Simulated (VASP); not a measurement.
# VOs in VASP: notebook, part 4 of 4

VASP 6.6.1. Earlier steps stand in the parts before.

## 7. Single point, PBEsol, collinear spin, ferromagnetic start

This run uses another cell than the first one, of 14.00 Å³/atom.

INCAR reads:

```
SYSTEM = VOs
  ALGO = Normal
  EDIFF = 1E-6
  ENCUT = 520
  GGA = PS
  ISIF = 2
  ISMEAR = -1
  ISPIN = 2
  LASPH = .True.
  LCHARG = .False.
  LMAXMIX = 4
  LORBIT = 11
  LREAL = .False.
  LWAVE = .False.
  MAGMOM = 1.5 0
  NBANDS = 22
  NELM = 150
  PREC = Accurate
  SIGMA = 0.15
```

KPOINTS reads:

```
k-points
0
Gamma
  11 11 11
  0 0 0
```

POSCAR reads:

```
VOs
1.0
    3.0165700000      0.0000000000      0.0000000000
    0.0000000000      3.0165700000      0.0000000000
    0.0000000000      0.0000000000      3.0769014000
V Os
1 1
Direct
    0.0000000000      0.0000000000      0.0000000000
    0.5000000000      0.5000000000      0.5000000000
```

Potentials or basis: VASP PAW PBE potentials, release 64 (V_sv, Os).

The run is started by

```sh
cat potpaw_PBE.64/V_sv/POTCAR potpaw_PBE.64/Os/POTCAR > POTCAR
mpirun -np 1 vasp_std > vasp.out
```

OUTCAR:

```text
SYSTEM = VOs
   EDIFF = 1E-6
   ENCUT = 520
   GGA = PS
   ISIF = 2
   ISMEAR = -1
   ISPIN = 2
   LASPH = .True.
   LORBIT = 11
   LREAL = .False.
   NELM = 150
   PREC = Accurate

 ion  position               nearest neighbor table
   1  0.000  0.000  0.000-   2 2.63   2 2.63   2 2.63   2 2.63   2 2.63   2 2.63   2 2.63   2 2.63

   2  0.500  0.500  0.500-   1 2.63   1 2.63   1 2.63   1 2.63   1 2.63   1 2.63   1 2.63   1 2.63

  LATTYP: Found a simple tetragonal cell.
 ALAT       =     3.0165700000
 C/A-ratio  =     1.0200000000

  Lattice vectors:

 A1 = (   3.0165700000,   0.0000000000,   0.0000000000)
 A2 = (   0.0000000000,   3.0165700000,   0.0000000000)
 A3 = (   0.0000000000,   0.0000000000,   3.0769014000)

Analysis of symmetry for initial positions (statically):
=====================================================================
 Subroutine PRICEL returns:
 Original cell was already a primitive cell.

 Routine SETGRP: Setting up the symmetry group for a
 simple tetragonal supercell.

 Subroutine GETGRP returns: Found 16 space group operations
 (whereof 16 operations were pure point group operations)
 out of a pool of 16 trial point group operations.

The static configuration has the point symmetry D_4h.

Analysis of symmetry for dynamics (positions and initial velocities):
=====================================================================
 Subroutine PRICEL returns:
 Original cell was already a primitive cell.

 Routine SETGRP: Setting up the symmetry group for a
 simple tetragonal supercell.

 Subroutine GETGRP returns: Found 16 space group operations
 (whereof 16 operations were pure point group operations)
 out of a pool of 16 trial point group operations.

The dynamic configuration has the point symmetry D_4h.

Analysis of structural, dynamic, and magnetic symmetry:
=====================================================================
 Subroutine PRICEL returns:
 Original cell was already a primitive cell.

 Routine SETGRP: Setting up the symmetry group for a
 simple tetragonal supercell.

 Subroutine GETGRP returns: Found 16 space group operations
 (whereof 16 operations were pure point group operations)
 out of a pool of 16 trial point group operations.

[... 146 lines left out ...]
  energy without entropy =      -22.18840952  energy(sigma->0) =      -22.28041649

 E-fermi :   9.6556     XC(G=0): -13.5310

 val. band max:        9.6464518822   @ k =   0.4545   0.0000   0.2727
 cond. band min:       9.6560821649   @ k =   0.2727   0.1818   0.0000
 fundamental gap:      0.0096302827
 Fermi energy:         9.6555587736

 spin component 1

 k-point     1 :       0.0000    0.0000    0.0000
  band No.  band energies     occupation
      1     -54.9172      1.00000
      2     -28.8030      1.00000
      3     -28.7835      1.00000
      4     -28.7835      1.00000
      5       0.3376      1.00000
      6       3.7224      1.00000
[... 589 lines left out ...]
     21      28.4387      0.00000
     22      28.9433      0.00000

 [... further k-points ...]

 spin component 2

 k-point     1 :       0.0000    0.0000    0.0000
  band No.  band energies     occupation
      1     -54.9169      1.00000
      2     -28.8027      1.00000
      3     -28.7831      1.00000
      4     -28.7831      1.00000
      5       0.3377      1.00000
      6       3.7224      1.00000
[... 589 lines left out ...]
     21      28.4387      0.00000
     22      28.9433      0.00000

 [... further k-points ...]

------------------------ aborting loop because EDIFF is reached ----------------------------------------

  FORCE on cell =-STRESS in cart. coord.  units (eV):
  Direction    XX          YY          ZZ          XY          YZ          ZX
  --------------------------------------------------------------------------------------
  -------------------------------------------------------------------------------------
  Total       -2.0527525     -2.0527525     -2.5214471      0.0000000      0.0000000     -0.0000000
  in kB     -117.4645404   -117.4645404   -144.2846213      0.0000000      0.0000000     -0.0000000
  external PRESSURE =    -126.4045674 kB  Pullay stress =       0.0000000 kB

 VOLUME and BASIS-vectors are now :
 -----------------------------------------------------------------------------
  energy-cutoff  :      520.00
  volume of cell :       28.00
      direct lattice vectors                 reciprocal lattice vectors
     3.016570000  0.000000000  0.000000000     0.331502335  0.000000000  0.000000000
     0.000000000  3.016570000  0.000000000     0.000000000  0.331502335  0.000000000
     0.000000000  0.000000000  3.076901400     0.000000000  0.000000000  0.325002290

 POSITION                                       TOTAL-FORCE (eV/Angst)
 -----------------------------------------------------------------------------------
      0.00000      0.00000      0.00000         0.000000      0.000000      0.000000
      1.50829      1.50829      1.53845         0.000000      0.000000      0.000000
 -----------------------------------------------------------------------------------
    total drift:                                0.000000      0.000000      0.000000

  FREE ENERGIE OF THE ION-ELECTRON SYSTEM (eV)
  ---------------------------------------------------
  free  energy   TOTEN  =       -22.3724234575 eV

  energy  without entropy=      -22.1884095205  energy(sigma->0) =      -22.28041649

 total charge

# of ion       s       p       d       tot
------------------------------------------
    1        2.312   6.278   3.008  11.597
    2        0.672   0.661   5.982   7.315
--------------------------------------------------
tot          2.984   6.939   8.990  18.913

 magnetization (x)

# of ion       s       p       d       tot
------------------------------------------
    1        0.000   0.000   0.000   0.000
    2       -0.000   0.000  -0.000  -0.000
--------------------------------------------------
tot         -0.000   0.000   0.000   0.000
```

OSZICAR:

```text
N       E                     dE             d eps       ncg     rms          rms(c)
DAV:   1     0.183260350606E+03    0.18326E+03   -0.10119E+04 11104   0.996E+02
DAV:   2    -0.189398139221E+02   -0.20220E+03   -0.19059E+03 11406   0.331E+02
DAV:   3    -0.248578955219E+02   -0.59181E+01   -0.58592E+01 13068   0.607E+01
DAV:   4    -0.248909698034E+02   -0.33074E-01   -0.33065E-01 11694   0.484E+00
DAV:   5    -0.248911930747E+02   -0.22327E-03   -0.22327E-03 13038   0.403E-01    0.249E+01
DAV:   6    -0.245683324789E+02    0.32286E+00   -0.20766E+01 12006   0.336E+01    0.161E+01
DAV:   7    -0.229794383245E+02    0.15889E+01   -0.22237E+01 12886   0.282E+01    0.818E+00
DAV:   8    -0.223791169426E+02    0.60032E+00   -0.21383E+00 11862   0.104E+01    0.187E+00
DAV:   9    -0.223780077033E+02    0.11092E-02   -0.47581E-02 12234   0.166E+00    0.820E-01
DAV:  10    -0.223732305574E+02    0.47771E-02   -0.36242E-03 12134   0.354E-01    0.378E-01
DAV:  11    -0.223723285800E+02    0.90198E-03   -0.18323E-03 12172   0.378E-01    0.122E-01
DAV:  12    -0.223723909021E+02   -0.62322E-04   -0.17700E-04 12594   0.980E-02    0.701E-02
DAV:  13    -0.223724004319E+02   -0.95299E-05   -0.42219E-05 12534   0.401E-02    0.344E-02
DAV:  14    -0.223724105386E+02   -0.10107E-04   -0.24075E-05 12676   0.213E-02    0.217E-02
DAV:  15    -0.223724174328E+02   -0.68942E-05   -0.13217E-05 11204   0.165E-02    0.138E-02
DAV:  16    -0.223724212058E+02   -0.37730E-05   -0.10916E-05  9580   0.139E-02    0.854E-03
DAV:  17    -0.223724231446E+02   -0.19388E-05   -0.12024E-05 10270   0.145E-02    0.279E-03
DAV:  18    -0.223724234575E+02   -0.31293E-06   -0.18620E-06  5898   0.626E-03
   1 F= -.22372423E+02 E0= -.22280416E+02  d E =-.184014E+00  mag=     0.0002
```

stdout:

```text
POSCAR found type information on POSCAR V Os
 POSCAR found :  2 types and       2 ions
 scaLAPACK will be used
 -----------------------------------------------------------------------------
|                                                                             |
|                                                                             |
|     You enforced a specific xc type in the INCAR file but a different       |
|     I HOPE YOU KNOW WHAT YOU ARE DOING!                                     |
|                                                                             |
 -----------------------------------------------------------------------------

 LDA part: xc-table for (Slater+PW92), standard interpolation
 POSCAR, INCAR and KPOINTS ok, starting setup
 FFT: planning ... GRIDC
 FFT: planning ... GRID_SOFT
 FFT: planning ... GRID
 WAVECAR not read
 entering main loop
```

Wall time 79 s (1 thread of AMD EPYC 9R45 (Zen 5), shared host); peak memory 0.21 GiB.

Results:

* Free energy: -22.3724 eV
* Pressure: -12.6 GPa
* Net moment: 0.00 μB per cell
* Valence electrons inside the program's atomic spheres: V 11.60; Os 7.32

Stress tensor (GPa, compression positive):
```
-11.75   0.00   0.00
  0.00 -11.75   0.00
  0.00   0.00 -14.43
```

Caveat: the cell stands under tension; the moments typed at the start vanished in this run; the PAW data sets were made with another functional, which shifts forces and pressure a little; spin-orbit coupling is left out, which moves the levels of the heavy elements.

## 8. The runs side by side

```csv
cell,gap on the mesh (eV),pressure (GPa),moment (μB)
"a = 3.017 Å, 2 atoms",none,-7.4,0.00
"a = 3.017, b = 3.017, c = 2.926 Å, 2 atoms",none,1.9,0.00
"a = 3.017, b = 3.017, c = 2.956 Å, 2 atoms",none,-1.4,0.00
"a = 3.017, b = 3.017, c = 2.986 Å, 2 atoms",none,-4.5,0.00
"a = 3.017, b = 3.017, c = 3.047 Å, 2 atoms",none,-10.1,0.00
"a = 3.017, b = 3.017, c = 3.077 Å, 2 atoms",none,-12.6,0.00
```

Alike in all rows: task single point; level PBEsol; potentials or basis VASP PAW PBE potentials, release 64 (V_sv, Os); spin collinear, ferromagnetic start; k mesh 11 × 11 × 11; cutoff (eV) 520; smearing fermi-dirac 0.15 eV.

Caveats: the moments typed at the start vanished in this run; the PAW data sets were made with another functional, which shifts forces and pressure a little; spin-orbit coupling is left out, which moves the levels of the heavy elements; the cell stands under tension (at least some runs); the stress differs along the axes, from -0 to 6 GPa (at least some runs).

Absolute energies hang on the potentials; compare differences alone.

The gap in the log of VASP goes by the Fermi energy; the results here count the filled bands.